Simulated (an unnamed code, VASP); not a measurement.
**AlN in two plane-wave programs**

One calculation is typed for both programs; each brings its own data sets. How far apart do they land? The structure shown is the end of the unnamed-code relaxation below.

Method: plane waves, with VASP 6.6.1 beside it; LDA, in the unnamed code.

### 1. The starting structure

It takes space group P6_3mc (No. 186, hexagonal). Conventional cell: a = 3.103 Å, b = 3.103 Å, c = 4.971 Å, α = 90.00°, β = 90.00°, γ = 120.00°. Al has 4 N at 1.89 to 1.90 Å nearest. Nearest to N lie 4 Al at 1.89 to 1.90 Å. Farther neighbours and most contacts between anions are not listed.

### 2. The unnamed code: relaxation, LDA

The unnamed code runs on its default PAW (the set named soft_2) files.

This run makes the geometry at which the two programs are then compared.

Contents of input.yaml:

```yaml
crystal:
  lattice:
    - [3.1041237815, 0.0, 0.0]
    - [-1.5520618907, 2.6882500513, 0.0]
    - [0.0, 0.0, 4.9679083006]
  atoms:
    - { symbol: Al, position: [0.3333333333, 0.6666666667, -0.0009915986] }
    - { symbol: Al, position: [0.6666666667, 0.3333333333, 0.4990084014] }
    - { symbol: "N", position: [0.3333333333, 0.6666666667, 0.3809915986] }
    - { symbol: "N", position: [0.6666666667, 0.3333333333, 0.8809915986] }
kpoints:
  mp_grid: { grid: [9, 9, 6] }
hamiltonian:
  xc: lda
scf:
  occupations: { method: fixed }
output:
  forces: true
  stress: true
  eigenvalues: true
relax:
  adjacent_minimum: "off"
  f_tol: 0.001
  max_steps: 60
  cell: { stress_tol: 0.01, fix: [volume] }
```

Command:

```
$ dft run input.yaml --threads 4 --pin off --max-ram 8192MiB --backend cpu --events-out ev --progress --plain --runs-dir out
```

Numbers of over 12 decimals in the logs are rounded to 6 here.

The log of the run:

```text
Engine: dft, aarch64-unknown-linux-gnu
Pseudopotentials: kind: paw
Pseudopotential: Al, paw, valence charge 3, recommended cutoff 420 eV (normal), Al.paw
Pseudopotential: N, paw, valence charge 5, recommended cutoff 420 eV (normal), N.paw
Functional definition: SPW92
  exchange = slater_x
  correlation = pw_c
Crystal: 4 atoms, lattice volume = 41.456 Å³
Basis set: ecut = 420 eV, 809 PW (Γ)
Bands: 12, of which v1, the nominal top of the filled ones, is band 8 counted from 1 (7 counted from 0)
Symmetry: 12 space group operations
Space group: P63mc (ITA 186), of the structure as read, at distance tolerance 3.5e-5 Å
k-points: 48 of 486 (time reversal used)
Non-local potential: Al, projectors of the file, l = 0: 2, l = 1: 2, l = 2: 1
Non-local potential: N, projectors of the file, l = 0: 2, l = 1: 2, l = 2: 1
PAW form: soft (Blöchl's): semilocal exchange-correlation on the pseudo side does not see the compensation charge
PAW frozen core: Al, regenerated for the run's functional, and the local potential with it (the file was generated under x = pbe(κ = 0.804, μ = 0.219515), c = pbe(β = 0.066725))
PAW frozen core: N, regenerated for the run's functional, and the local potential with it (the file was generated under x = pbe(κ = 0.804, μ = 0.219515), c = pbe(β = 0.066725))
PAW one-centre angular grid: Al, 110 points (default); XC on 64 Gauss nodes
PAW one-centre angular grid: N, 110 points (default); XC on 64 Gauss nodes
Initial density: superposition of atomic densities (neutral atoms: chi_scale 0, normalization atom), corrected by the library's trained network
Initial wavefunctions: pseudopotential atomic-orbital guess
Functional: x = slater, c = lda
SCF iter   1: F=—  HF=-1779.721032 eV  |F-HF|=—  |Δ(HF+E_count)|=         —  Δρ=9.33e-3  dr2=4.14e-2  ethr=1.77e-3  ⟨swp⟩=4.8  Hψ=3192  notcnv=0  defer=89
preconditioner: auto → none  [insulator: Δε(μ)=4.206 eV  Ē_g=12.960 eV  n_scr=2 (ndim 8)  ℏωp=23.1 eV  f_vac=0.000  ε∞_Penn≈4.2]
SCF iter   2: F=—  HF=-1779.710309 eV  |F-HF|=—  |Δ(HF+E_count)|=   1.07e-2  Δρ=5.04e-3  dr2=5.96e-3  ethr=2.59e-4  ⟨swp⟩=2.6  Hψ=1361  notcnv=0  defer=96
SCF iter   3: F=—  HF=-1779.708373 eV  |F-HF|=—  |Δ(HF+E_count)|=   1.94e-3  Δρ=1.49e-3  dr2=3.89e-4  ethr=3.72e-5  ⟨swp⟩=2.1  Hψ=964  notcnv=0  defer=96
SCF iter   4: F=—  HF=-1779.708186 eV  |F-HF|=—  |Δ(HF+E_count)|=   1.86e-4  Δρ=1.20e-4  dr2=2.35e-6  ethr=2.43e-6  ⟨swp⟩=2.6  Hψ=987  notcnv=0  defer=96
SCF iter   5: F=—  HF=-1779.708186 eV  |F-HF|=—  |Δ(HF+E_count)|=   2.88e-7  Δρ=6.67e-6  dr2=6.85e-9  ethr=1.47e-8  ⟨swp⟩=2.1  Hψ=960  notcnv=0  defer=4
SCF iter   6: F=-1779.708186 eV  HF=-1779.708186 eV  |F-HF|=3.64e-11  |Δ(HF+E_count)|=   1.64e-9  Δρ=7.05e-7  dr2=1.03e-10  ethr=4.28e-11  ⟨swp⟩=3.6  Hψ=2951  notcnv=0
SCF 1 converged in 6 iterations: F = -1779.708186 eV  dr2 = 1.03e-10
  greatest PAW one-centre occupation: 0.781 electrons in one spin orbital (limit 2), on the N atom at site 3 (counted from 0), in its partial waves of l = 0
relax step   1: F+E_penalty+E_count = -1779.70818618 eV  Δ(F+E_penalty+E_count) = +0.000e0 eV  max|allowed force component| = 6.269e-3 eV/Å  Δτ_max = 0.0000 Å  P = -3.055 GPa  Ω = 41.456 Å³  fix = [volume]  reactions: volume -3.055 GPa  (6 SCF iters, dr2 threshold 1.00e-7 eV, accepted)
[...]
relax step   2: F+E_penalty+E_count = -1779.70820949 eV  Δ(F+E_penalty+E_count) = -2.331e-5 eV  max|allowed force component| = 4.412e-3 eV/Å  Δτ_max = 0.0004 Å  P = -3.046 GPa  Ω = 41.456 Å³  energy of the carried Pulay correction = +9.166e-16 eV  fix = [volume]  reactions: volume -3.046 GPa  (3 SCF iters, dr2 threshold 4.95e-8 eV, accepted)
[...]
relax step   3: F+E_penalty+E_count = -1779.70821208 eV  Δ(F+E_penalty+E_count) = -2.589e-6 eV  max|allowed force component| = 2.531e-3 eV/Å  Δτ_max = 0.0002 Å  P = -3.042 GPa  Ω = 41.456 Å³  energy of the carried Pulay correction = +3.208e-15 eV  fix = [volume]  reactions: volume -3.042 GPa  (3 SCF iters, dr2 threshold 1.22e-9 eV, accepted)
[...]
relax step   4: F+E_penalty+E_count = -1779.70821260 eV  Δ(F+E_penalty+E_count) = -5.236e-7 eV  max|allowed force component| = 1.117e-5 eV/Å  Δτ_max = 0.0001 Å  P = -3.042 GPa  Ω = 41.456 Å³  energy of the carried Pulay correction = +2.865e-15 eV  fix = [volume]  reactions: volume -3.042 GPa  (3 SCF iters, dr2 threshold 1.21e-9 eV, accepted)
[...]
relax step   5: F+E_penalty+E_count = -1779.70826171 eV  Δ(F+E_penalty+E_count) = -4.912e-5 eV  max|allowed force component| = 2.007e-5 eV/Å  Δτ_max = 0.0000 Å  P = -3.041 GPa  Ω = 41.456 Å³  fix = [volume]  reactions: volume -3.041 GPa  stress off target by 7.86e-4 GPa on what of the cell is left free  SCF on the basis re-selected at this cell (its energy is not comparable with the rows above)  (4 SCF iters)
basis re-selected at this cell: Δ(F+E_penalty+E_count) = -4.912e-5 eV, ΔP = +0.001 GPa vs the last step (what re-selecting the basis moved, of the pressure what is left beyond the Pulay correction that the steps carried, after the strain that the cell walked since its last selection, with what the two solves' SCF thresholds leave and, on support functions, any second-order correction that the steps lacked; it is no m [...]
SCF converged after 4 iterations
Free energy (F): -1779.708262 eV
Harris-Foulkes:  -1779.708262 eV  (|F-HF|=4.55e-13)
Internal energy: -1779.708262 eV  (E = F + TS)
E sigma→0 (E₀):  -1779.708262 eV
Fermi energy:    6.934372 eV
--- Per-component energies (eV) ---
  E_band       = 27.396481
  E_kinetic    = 318.202799
  E_local      = -447.959075  (includes V_loc(G=0)·N_el)
  E_nonlocal   = 114.970561
  E_hartree    = 153.393560
  E_xc         = -201.275442
  E_vxc        = -215.283125  (∫ρ·V_xc dr)
  E_paw        = -1123.991481  (= ΣΔE_a)
  E_vpaw       = -49.321987  (= ΣTr[D̂ρ^β])
  E_aug_tail   = 0.000181  (compensation charges beyond the density's cutoff)
  E_ewald      = -593.320885
  E_core_change = 0.271521  (= ΣΔE_core)
  E_smearing   = -0.000000  (= −TS)
  E_closure    = -0.000000  (closes the sum)
  Σ components = -1779.708262   (vs F -1779.708262, Δ=0.00e0)
--- Forces (eV/Å), atoms counted from 1 ---
  atom   1  Al    -0.00000000     0.00000000    -0.00002036
  atom   2  Al     0.00000000    -0.00000000    -0.00002036
  atom   3  N      0.00000000    -0.00000000     0.00001979
  atom   4  N     -0.00000000     0.00000000     0.00001979
  max |Σ_I F_I| component: 1.13e-6 eV/Å
--- Stress (GPa, compression-positive) ---
       -3.040956       0.000000       0.000000
        0.000000      -3.040956       0.000000
        0.000000       0.000000      -3.042135
  P = ⅓ Tr σ = -3.0413 GPa (-30.413 kbar)
--- Band table (eV; the first three rows and the last of 48) ---
  k-point 0: bands = [... 4 lower, 6.0681, 6.7205, 6.7205, 6.9344, 11.2245, 13.5564, 17.4695, 17.9551]
  k-point 1: bands = [... 4 lower, 6.1087, 6.3366, 6.6736, 6.6736, 11.7055, 13.6291, 17.2920, 17.9247]
  k-point 2: bands = [... 4 lower, 6.2230, 6.2230, 6.5493, 6.5493, 12.6372, 13.7110, 17.0003, 17.9581]
  k-point 47: bands = [... 4 lower, 3.0130, 3.0130, 6.1329, 6.1329, 14.2484, 14.2484, 14.6840, 14.6840]
--- Relaxed structure (4 steps of the walk, 4 accepted, 1 SCFs on fresh bases) ---
  F+E_penalty+E_count = -1779.70826171 eV   max|allowed force component| = 2.007e-5 eV/Å   (the final SCF, on the basis selected at the relaxed cell)
  cell:  # Å, volume = 41.4555 Å³
    - [3.103118, -2.8858222732022465e-11, 0]
    - [-1.551559, 2.687379, 0]
    - [0, 0, 4.971128]
  atoms:
    - { symbol: Al, position: [0.333333, 0.666667, -0.00085201] }
    - { symbol: Al, position: [0.666667, 0.333333, 0.499148] }
    - { symbol: N, position: [0.333333, 0.666667, 0.380852] }
    - { symbol: N, position: [0.666667, 0.333333, 0.880852] }
```

It took 3.4 s on 4 threads of Arm Neoverse V2, shared host; peak memory 0.33 GiB.

### 3. VASP: single point, LDA, pair 1

The same cell, functional (in two slightly different forms) and mesh now go to VASP, with its own data sets.

Lines of VASP's logs that name or quote its potential files are left out.

Contents of INCAR:

```
SYSTEM = AlN
PREC = Accurate
ENCUT = 600
EDIFF = 1E-06
NELM = 120
ISMEAR = 0
SIGMA = 0.01
LREAL = .FALSE.
ALGO = Normal
GGA = PW92
NBANDS = 14
LORBIT = 11
LWAVE = .FALSE.
LCHARG = .FALSE.
ISIF = 2
LASPH = .TRUE.
GGA_COMPAT = .FALSE.
EFERMI = MIDGAP
```

Contents of POSCAR:

```
AlN
1.0
    3.1031182421      0.0000000000      0.0000000000
   -1.5515591210      2.6873792286      0.0000000000
    0.0000000000      0.0000000000      4.9711284401
Al N
2 2
Direct
    0.3333333334      0.6666666668      0.9991479898
    0.6666666668      0.3333333334      0.4991479898
    0.3333333334      0.6666666668      0.3808520102
    0.6666666668      0.3333333334      0.8808520102
```

Contents of KPOINTS:

```
Automatic mesh
0
Gamma
9 9 6
0 0 0
```

PAW data sets: Al and N (LDA family, release 64).

Command:

```
$ mpirun -np 1 vasp_std
```

The log of the run:

```text
[banner, memory and clock lines left out]
running    1 mpi-ranks, on    1 nodes
 distrk:  each k-point on    1 cores,    1 groups
 distr:  one band on    1 cores,    1 groups

 POSCAR found type information on POSCAR AlN
 POSCAR found :  2 types and       4 ions
|                                                                             |
|               ----> ADVICE to this user running VASP <----                  |
|                                                                             |
|     You enforced a specific xc type in the INCAR file but a different       |
|     [... a line on the potential file left out ...]
|     I HOPE YOU KNOW WHAT YOU ARE DOING!                                     |
|                                                                             |

 LDA part: xc-table for (Slater(with rela. corr.)+PW92), standard interpolation
 POSCAR, INCAR and KPOINTS ok, starting setup
 FFT: planning ... GRIDC
 FFT: planning ... GRID_SOFT
 FFT: planning ... GRID
 WAVECAR not read
 entering main loop
       N       E                     dE             d eps       ncg     rms          rms(c)
DAV:   1     0.476801001294E+02    0.47680E+02   -0.81939E+03  1344   0.116E+03
DAV:   2    -0.340737295789E+02   -0.81754E+02   -0.75109E+02  1886   0.202E+02
DAV:   3    -0.379405821889E+02   -0.38669E+01   -0.38499E+01  1824   0.455E+01
DAV:   4    -0.379643142873E+02   -0.23732E-01   -0.23728E-01  1470   0.436E+00
DAV:   5    -0.379645564163E+02   -0.24213E-03   -0.24209E-03  1812   0.432E-01    0.123E+01
DAV:   6    -0.329609563770E+02    0.50036E+01   -0.14214E+01  1530   0.276E+01    0.439E+00
DAV:   7    -0.329186133438E+02    0.42343E-01   -0.68837E-01  1584   0.547E+00    0.279E+00
DAV:   8    -0.328631947752E+02    0.55419E-01   -0.83337E-02  1542   0.260E+00    0.390E-01
DAV:   9    -0.328585272766E+02    0.46675E-02   -0.11498E-02  1764   0.764E-01    0.217E-01
DAV:  10    -0.328587007938E+02   -0.17352E-03   -0.81371E-04  1530   0.200E-01    0.105E-01
DAV:  11    -0.328586500941E+02    0.50700E-04   -0.10359E-04  1674   0.817E-02    0.204E-02
DAV:  12    -0.328586495619E+02    0.53222E-06   -0.20324E-06  1498   0.120E-02
   1 F= -.32858650E+02 E0= -.32858650E+02  d E =0.000000E+00
```

From OUTCAR (step 3):

```text
ion  position               nearest neighbor table
   1  0.333  0.667  0.999-   4 1.89   4 1.89   4 1.89   3 1.90   2 3.06   2 3.06   2 3.06   2 3.06
                             2 3.06   2 3.06
   2  0.667  0.333  0.499-   3 1.89   3 1.89   3 1.89   4 1.90   1 3.06   1 3.06   1 3.06   1 3.06
                             1 3.06   1 3.06
   3  0.333  0.667  0.381-   2 1.89   2 1.89   2 1.89   1 1.90
   4  0.667  0.333  0.881-   1 1.89   1 1.89   1 1.89   2 1.90

  LATTYP: Found a hexagonal cell.
 ALAT       =     3.1031182421
 C/A-ratio  =     1.6019784141

 Subroutine GETGRP returns: Found 12 space group operations
 (whereof  6 operations were pure point group operations)

The static configuration has the point symmetry C_3v.
 The point group associated with its full space group is C_6v.

 Found     48 irreducible k-points:

   k-points           NKPTS =     48   k-points in BZ     NKDIM =     48   number of bands    NBANDS=     14

   dimension x,y,z NGX =    28 NGY =   28 NGZ =   40
   dimension x,y,z NGXF=    56 NGYF=   56 NGZF=   80

   ENCUT  =  600.0 eV  44.10 Ry    6.64 a.u.   6.20  6.20  9.93*2*pi/ulx,y,z

   NELECT =      16.0000    total number of electrons

 k-points in reciprocal lattice and weights: Automatic mesh
   0.00000000  0.00000000  0.00000000       0.002
   0.11111111  0.00000000  0.00000000       0.012
   0.22222222  0.00000000  0.00000000       0.012
   0.33333333  0.00000000  0.00000000       0.012
   0.44444444  0.00000000  0.00000000       0.012
   0.11111111  0.11111111  0.00000000       0.012
   0.22222222  0.11111111  0.00000000       0.025
   0.33333333  0.11111111  0.00000000       0.025
   0.44444444  0.11111111  0.00000000       0.012
[...]
0.33333333  0.22222222  0.50000000       0.025
   0.33333333  0.33333333  0.50000000       0.004

 average (electrostatic) potential at core
       1 -69.8626       2 -69.8626       3 -59.8249       4 -59.8249

 E-fermi :   8.1119

 k-point     1 :       0.0000    0.0000    0.0000
  band No.  band energies     occupation
    ...
      4       5.0922      2.00000
      5       5.0922      2.00000
      6       5.7474      2.00000
      7       5.7474      2.00000
      8       5.9617      2.00000
      9      10.2621      0.00000
     10      12.5817      0.00000
     11      16.4987      0.00000
     12      16.9733      0.00000
     13      16.9733      0.00000
    ...

 k-point     2 :       0.1111    0.0000    0.0000
  band No.  band energies     occupation
    ...
      4       4.3789      2.00000
      5       4.8909      2.00000
      6       5.0761      2.00000
      7       5.7200      2.00000
      8       5.8901      2.00000
      9      10.9284      0.00000
     10      13.1835      0.00000
     11      15.8316      0.00000
     12      16.0633      0.00000
     13      17.4223      0.00000
    ...

 k-point     3 :       0.2222    0.0000    0.0000
  band No.  band energies     occupation
    ...
      4       2.8608      2.00000
      5       3.8140      2.00000
      6       4.4783      2.00000
      7       5.5883      2.00000
      8       5.6250      2.00000
      9      11.9907      0.00000
     10      13.6598      0.00000
     11      14.2431      0.00000
     12      15.7195      0.00000
     13      17.6424      0.00000
    ...

  Total       -0.7208834     -0.7208834     -0.7220835     -0.0000000      0.0000000      0.0000000
  in kB      -27.8607863    -27.8607863    -27.9071657     -0.0000000      0.0000000      0.0000000
  external PRESSURE =     -27.8762461 kB  Pullay stress =       0.0000000 kB

  energy-cutoff  :      600.00
  volume of cell :       41.46
      direct lattice vectors                 reciprocal lattice vectors
     3.103118242  0.000000000  0.000000000     0.322256492  0.186054873  0.000000000
    -1.551559121  2.687379229  0.000000000     0.000000000  0.372109745  0.000000000
     0.000000000  0.000000000  4.971128440     0.000000000  0.000000000  0.201161570

 POSITION                                       TOTAL-FORCE (eV/Angst)
 -----------------------------------------------------------------------------------
      0.00000      1.79159      4.96689         0.000000     -0.000000     -0.000132
      1.55156      0.89579      2.48133         0.000000      0.000000     -0.000132
      0.00000      1.79159      1.89326        -0.000000      0.000000      0.000132
      1.55156      0.89579      4.37883         0.000000      0.000000      0.000132
 -----------------------------------------------------------------------------------
    total drift:                               -0.000000     -0.000000     -0.000361

  FREE ENERGIE OF THE ION-ELECTRON SYSTEM (eV)
  ---------------------------------------------------
  free  energy   TOTEN  =       -32.8586495619 eV

  energy  without entropy=      -32.8586495619  energy(sigma->0) =      -32.85864956

 total charge
# of ion       s       p       d       tot
------------------------------------------
    1        0.376   0.455   0.000   0.831
    2        0.376   0.455   0.000   0.831
    3        1.208   2.614   0.000   3.822
    4        1.208   2.614   0.000   3.822
--------------------------------------------------
tot          3.167   6.139   0.000   9.306

[... 3 further parts left out ...]
```

The run ends at a pressure of -2.79 GPa, with forces up to 1.3e-4 eV/Å.

[end of part 1 of 2]

[Lines on the potential files, build, host, timing and source positions are cut from VASP's logs without a mark.]

[Logs are printed without paths, hosts, clocks, repeated set-up lines and the standing remarks that a program may print on its own settings, such as how far it seeks lower states.]

[Hosts, paths, dates, database ids (printed as entryN), source tags and the programs' standing remarks are cut or masked in the printed files.]

[VASP runs that did not converge can be left out without a line of their own.]
